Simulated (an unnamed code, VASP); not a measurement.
## CO2 in two plane-wave programs

One calculation is typed for both programs; each brings its own data sets. How far apart do they land? The cell is taken from a series of runs on this material, whose earlier steps may have relaxed, scaled, displaced or heated it; both programs get it as it stands.

Program: the unnamed code. Level of theory: plane waves, with VASP 6.6.1 beside it; r2SCAN with rVV10. Results are calculated unless marked as measured.

### Step 1. Starting point

It takes space group I-42d (No. 122, tetragonal). The conventional cell has a = 3.889 Å, b = 3.889 Å, c = 5.930 Å, α = 90.00°, β = 90.00°, γ = 90.00°. Nearest to C lie 4 O at 1.39 Å. O has 2 C at 1.39 Å nearest. Farther neighbours and most contacts between anions are not listed.

### Step 2. VASP: zone-centre phonons, r2SCAN with rVV10

Second derivatives magnify differences that forces hide, and they need a tight electronic threshold.

Lines of VASP's logs that name or quote its potential files are left out.

Contents of INCAR:

```
SYSTEM = CO2
PREC = Accurate
ENCUT = 660
EDIFF = 1E-08
NELM = 120
ISMEAR = 0
SIGMA = 0.01
LREAL = .FALSE.
ALGO = Normal
METAGGA = R2SCAN
LUSE_VDW = .TRUE.
IVDW_NL = 2
BPARAM = 11.95
CPARAM = 0.0093
LASPH = .TRUE.
NBANDS = 22
LORBIT = 11
LWAVE = .FALSE.
LCHARG = .FALSE.
ISIF = 2
IBRION = 6
NFREE = 2
POTIM = 0.015
NSW = 1
GGA_COMPAT = .FALSE.
EFERMI = MIDGAP
LMIXTAU = .TRUE.
KPAR = 2
```

Contents of POSCAR:

```
CO2
1.0
   -1.9445807484      1.9445807484      2.9652363496
    1.9445807484     -1.9445807484      2.9652363496
    1.9445807484      1.9445807484     -2.9652363496
C O
2 4
Direct
    0.7500000000      0.2500000000      0.5000000000
    0.0000000000      0.0000000000      0.0000000000
    0.7051437793      0.1250000000      0.0801437793
    0.0448562207      0.6250000000      0.9198562207
    0.3750000000      0.2948562207      0.4198562207
    0.8750000000      0.9551437793      0.5801437793
```

Contents of KPOINTS:

```
Automatic mesh
0
Gamma
8 8 8
0 0 0
```

The projector-augmented-wave data sets are C and O (PBE family, release 64).

Started as:

```console
$ mpirun -np 2 vasp_std
```

Numbers of over 12 decimals in the logs are rounded to 6 here.

The log of the run:

```text
[banner, memory and clock lines left out]
running    2 mpi-ranks, on    1 nodes
 distrk:  each k-point on    1 cores,    2 groups
 distr:  one band on    1 cores,    1 groups

 POSCAR found type information on POSCAR C O
 POSCAR found :  2 types and       6 ions
|                                                                             |
|               ----> ADVICE to this user running VASP <----                  |
|                                                                             |
|     You have switched on vdW-DFT.                                           |
|     This routine was written and supplied by Jiri Klimes. We recommend      |
|     that you carefully read and cite the following publications:            |
|       J. Klimes, D.R. Bowler, A. Michelides                                 |
|          J. Phys.: Cond Matt. 22 022201 (2010)                              |
|       J. Klimes, D.R. Bowler, A. Michelides                                 |
|          Phys. Rev. B. 83, 195131 (2011)                                    |
|     and references therein.                                                 |
|                                                                             |

|                                                                             |
|               ----> ADVICE to this user running VASP <----                  |
|                                                                             |
|     You enforced a specific xc type in the INCAR file but a different       |
|     [... a line on the potential file left out ...]
|     I HOPE YOU KNOW WHAT YOU ARE DOING!                                     |
|                                                                             |

 LDA part: xc-table for (None), standard interpolation
 POSCAR, INCAR and KPOINTS ok, starting setup
 FFT: planning ... GRIDC
 FFT: planning ... GRID_SOFT
 FFT: planning ... GRID
 WAVECAR not read
 entering main loop
       N       E                     dE             d eps       ncg     rms          rms(c)
Total rVV10 correction in eV:      0.6772494    32.1033667
Total rVV10 correction in eV:      0.6772494    32.1033667
DAV:   1     0.186853017715E+03    0.18685E+03   -0.22106E+04  2596   0.179E+03
DAV:   2    -0.536279145144E+02   -0.24048E+03   -0.23251E+03  3444   0.359E+02
DAV:   3    -0.628020009038E+02   -0.91741E+01   -0.91310E+01  3304   0.717E+01
DAV:   4    -0.628841812968E+02   -0.82180E-01   -0.82073E-01  3184   0.750E+00
DAV:   5    -0.628853078881E+02   -0.11266E-02   -0.11263E-02  3262   0.855E-01    0.120E+01
Total rVV10 correction in eV:      0.7229160    32.1033667
Total rVV10 correction in eV:      0.7229160    32.1033667
DAV:   6    -0.478433619158E+02    0.15042E+02   -0.34952E+00  3274   0.155E+01    0.587E+00
Total rVV10 correction in eV:      0.7562804    32.1033667
Total rVV10 correction in eV:      0.7562804    32.1033667
DAV:   7    -0.494570490007E+02   -0.16137E+01   -0.35589E+00  3124   0.160E+01    0.339E+00
Total rVV10 correction in eV:      0.7585306    32.1033667
Total rVV10 correction in eV:      0.7585306    32.1033667
DAV:   8    -0.507437675641E+02   -0.12867E+01   -0.16777E+00  2902   0.128E+01    0.191E+00
Total rVV10 correction in eV:      0.7727205    32.1033667
Total rVV10 correction in eV:      0.7727205    32.1033667
DAV:   9    -0.484313570976E+02    0.23124E+01   -0.99828E-01  2842   0.989E+00    0.653E-01
Total rVV10 correction in eV:      0.7757124    32.1033667
Total rVV10 correction in eV:      0.7757124    32.1033667
DAV:  10    -0.486132156846E+02   -0.18186E+00   -0.34137E-01  3106   0.617E+00    0.198E-01
Total rVV10 correction in eV:      0.7762049    32.1033667
Total rVV10 correction in eV:      0.7762049    32.1033667
DAV:  11    -0.486231351813E+02   -0.99195E-02   -0.11574E-02  2956   0.109E+00    0.117E-01
Total rVV10 correction in eV:      0.7775087    32.1033667
Total rVV10 correction in eV:      0.7775087    32.1033667
DAV:  12    -0.486310704177E+02   -0.79352E-02   -0.51639E-03  2788   0.821E-01    0.441E-02
Total rVV10 correction in eV:      0.7776666    32.1033667
Total rVV10 correction in eV:      0.7776666    32.1033667
DAV:  13    -0.486292481432E+02    0.18223E-02   -0.15161E-03  2806   0.428E-01    0.333E-02
Total rVV10 correction in eV:      0.7775412    32.1033667
Total rVV10 correction in eV:      0.7775412    32.1033667
DAV:  14    -0.486302225911E+02   -0.97445E-03   -0.33430E-04  3136   0.215E-01    0.137E-02
Total rVV10 correction in eV:      0.7776332    32.1033667
Total rVV10 correction in eV:      0.7776332    32.1033667
DAV:  15    -0.486302369439E+02   -0.14353E-04   -0.15622E-05  3094   0.436E-02    0.882E-03
[...]
Total rVV10 correction in eV:      0.7785970    32.1033666
Total rVV10 correction in eV:      0.7785970    32.1033666
Total rVV10 correction in eV:      0.7785970    32.1033666
Total rVV10 correction in eV:      0.7785970    32.1033666
   8 F= -.48625042E+02 E0= -.48625042E+02  d E =0.000000E+00
[...]
9 F= -.48628690E+02 E0= -.48628690E+02  d E =0.000000E+00
[...]
10 F= -.48627428E+02 E0= -.48627428E+02  d E =0.000000E+00
 Finite differences progress:
  Degree of freedom:   5/  5
  Displacement:        1/  2
  Total:               9/ 10
 bond charge predicted
       N       E                     dE             d eps       ncg     rms          rms(c)
Total rVV10 correction in eV:      0.7776843    32.1033667
Total rVV10 correction in eV:      0.7776843    32.1033667
DAV:   1    -0.486262912289E+02    0.11368E-02   -0.29884E+00 11566   0.130E+01    0.417E-01
Total rVV10 correction in eV:      0.7776710    32.1033667
Total rVV10 correction in eV:      0.7776710    32.1033667
DAV:   2    -0.486291899510E+02   -0.28987E-02   -0.42821E-02 14368   0.177E+00    0.249E-01
Total rVV10 correction in eV:      0.7776988    32.1033667
Total rVV10 correction in eV:      0.7776988    32.1033667
DAV:   3    -0.486276363485E+02    0.15536E-02   -0.37462E-03 13396   0.809E-01    0.717E-02
Total rVV10 correction in eV:      0.7777013    32.1033667
Total rVV10 correction in eV:      0.7777013    32.1033667
DAV:   4    -0.486266262667E+02    0.10101E-02   -0.28158E-03 12004   0.661E-01    0.378E-02
Total rVV10 correction in eV:      0.7777029    32.1033667
Total rVV10 correction in eV:      0.7777029    32.1033667
DAV:   5    -0.486267375139E+02   -0.11125E-03   -0.18307E-03 11758   0.535E-01    0.188E-02
Total rVV10 correction in eV:      0.7777026    32.1033667
Total rVV10 correction in eV:      0.7777026    32.1033667
DAV:   6    -0.486274337853E+02   -0.69627E-03   -0.42060E-04 12346   0.246E-01    0.956E-03
Total rVV10 correction in eV:      0.7777011    32.1033667
Total rVV10 correction in eV:      0.7777011    32.1033667
DAV:   7    -0.486274023771E+02    0.31408E-04   -0.42755E-05 13978   0.696E-02    0.271E-03
Total rVV10 correction in eV:      0.7777006    32.1033667
Total rVV10 correction in eV:      0.7777006    32.1033667
DAV:   8    -0.486274268525E+02   -0.24475E-04   -0.13495E-05 12454   0.426E-02    0.148E-03
Total rVV10 correction in eV:      0.7777004    32.1033667
Total rVV10 correction in eV:      0.7777004    32.1033667
DAV:   9    -0.486274280737E+02   -0.12213E-05   -0.10734E-06 14134   0.115E-02    0.134E-03
Total rVV10 correction in eV:      0.7777006    32.1033667
Total rVV10 correction in eV:      0.7777006    32.1033667
DAV:  10    -0.486274280292E+02    0.44535E-07   -0.10310E-07 13354   0.374E-03    0.727E-04
Total rVV10 correction in eV:      0.7777005    32.1033667
Total rVV10 correction in eV:      0.7777005    32.1033667
DAV:  11    -0.486274280343E+02   -0.50763E-08   -0.11408E-07 12466   0.411E-03    0.928E-05
Total rVV10 correction in eV:      0.7777005    32.1033667
Total rVV10 correction in eV:      0.7777005    32.1033667
DAV:  12    -0.486274280600E+02   -0.25710E-07   -0.16909E-08  9726   0.172E-03    0.653E-05
Total rVV10 correction in eV:      0.7777006    32.1033667
Total rVV10 correction in eV:      0.7777006    32.1033667
DAV:  13    -0.486274280563E+02    0.36671E-08   -0.26531E-09  7124   0.593E-04
Total rVV10 correction in eV:      0.7777006    32.1033667
Total rVV10 correction in eV:      0.7777006    32.1033667
Total rVV10 correction in eV:      0.7777006    32.1033667
Total rVV10 correction in eV:      0.7777006    32.1033667
  11 F= -.48627428E+02 E0= -.48627428E+02  d E =0.000000E+00
 Finite differences progress:
  Degree of freedom:   5/  5
  Displacement:        2/  2
  Total:              10/ 10
```

[end of part 1 of 3]

[Lines on the potential files, build, host, timing and source positions are cut from VASP's logs without a mark.]

[Logs are printed without paths, hosts, clocks, repeated set-up lines and the standing remarks that a program may print on its own settings, such as how far it seeks lower states.]

[Hosts, paths, dates, database ids (printed as entryN), source tags and the programs' standing remarks are cut or masked in the printed files.]

[VASP runs that did not converge can be left out without a line of their own.]
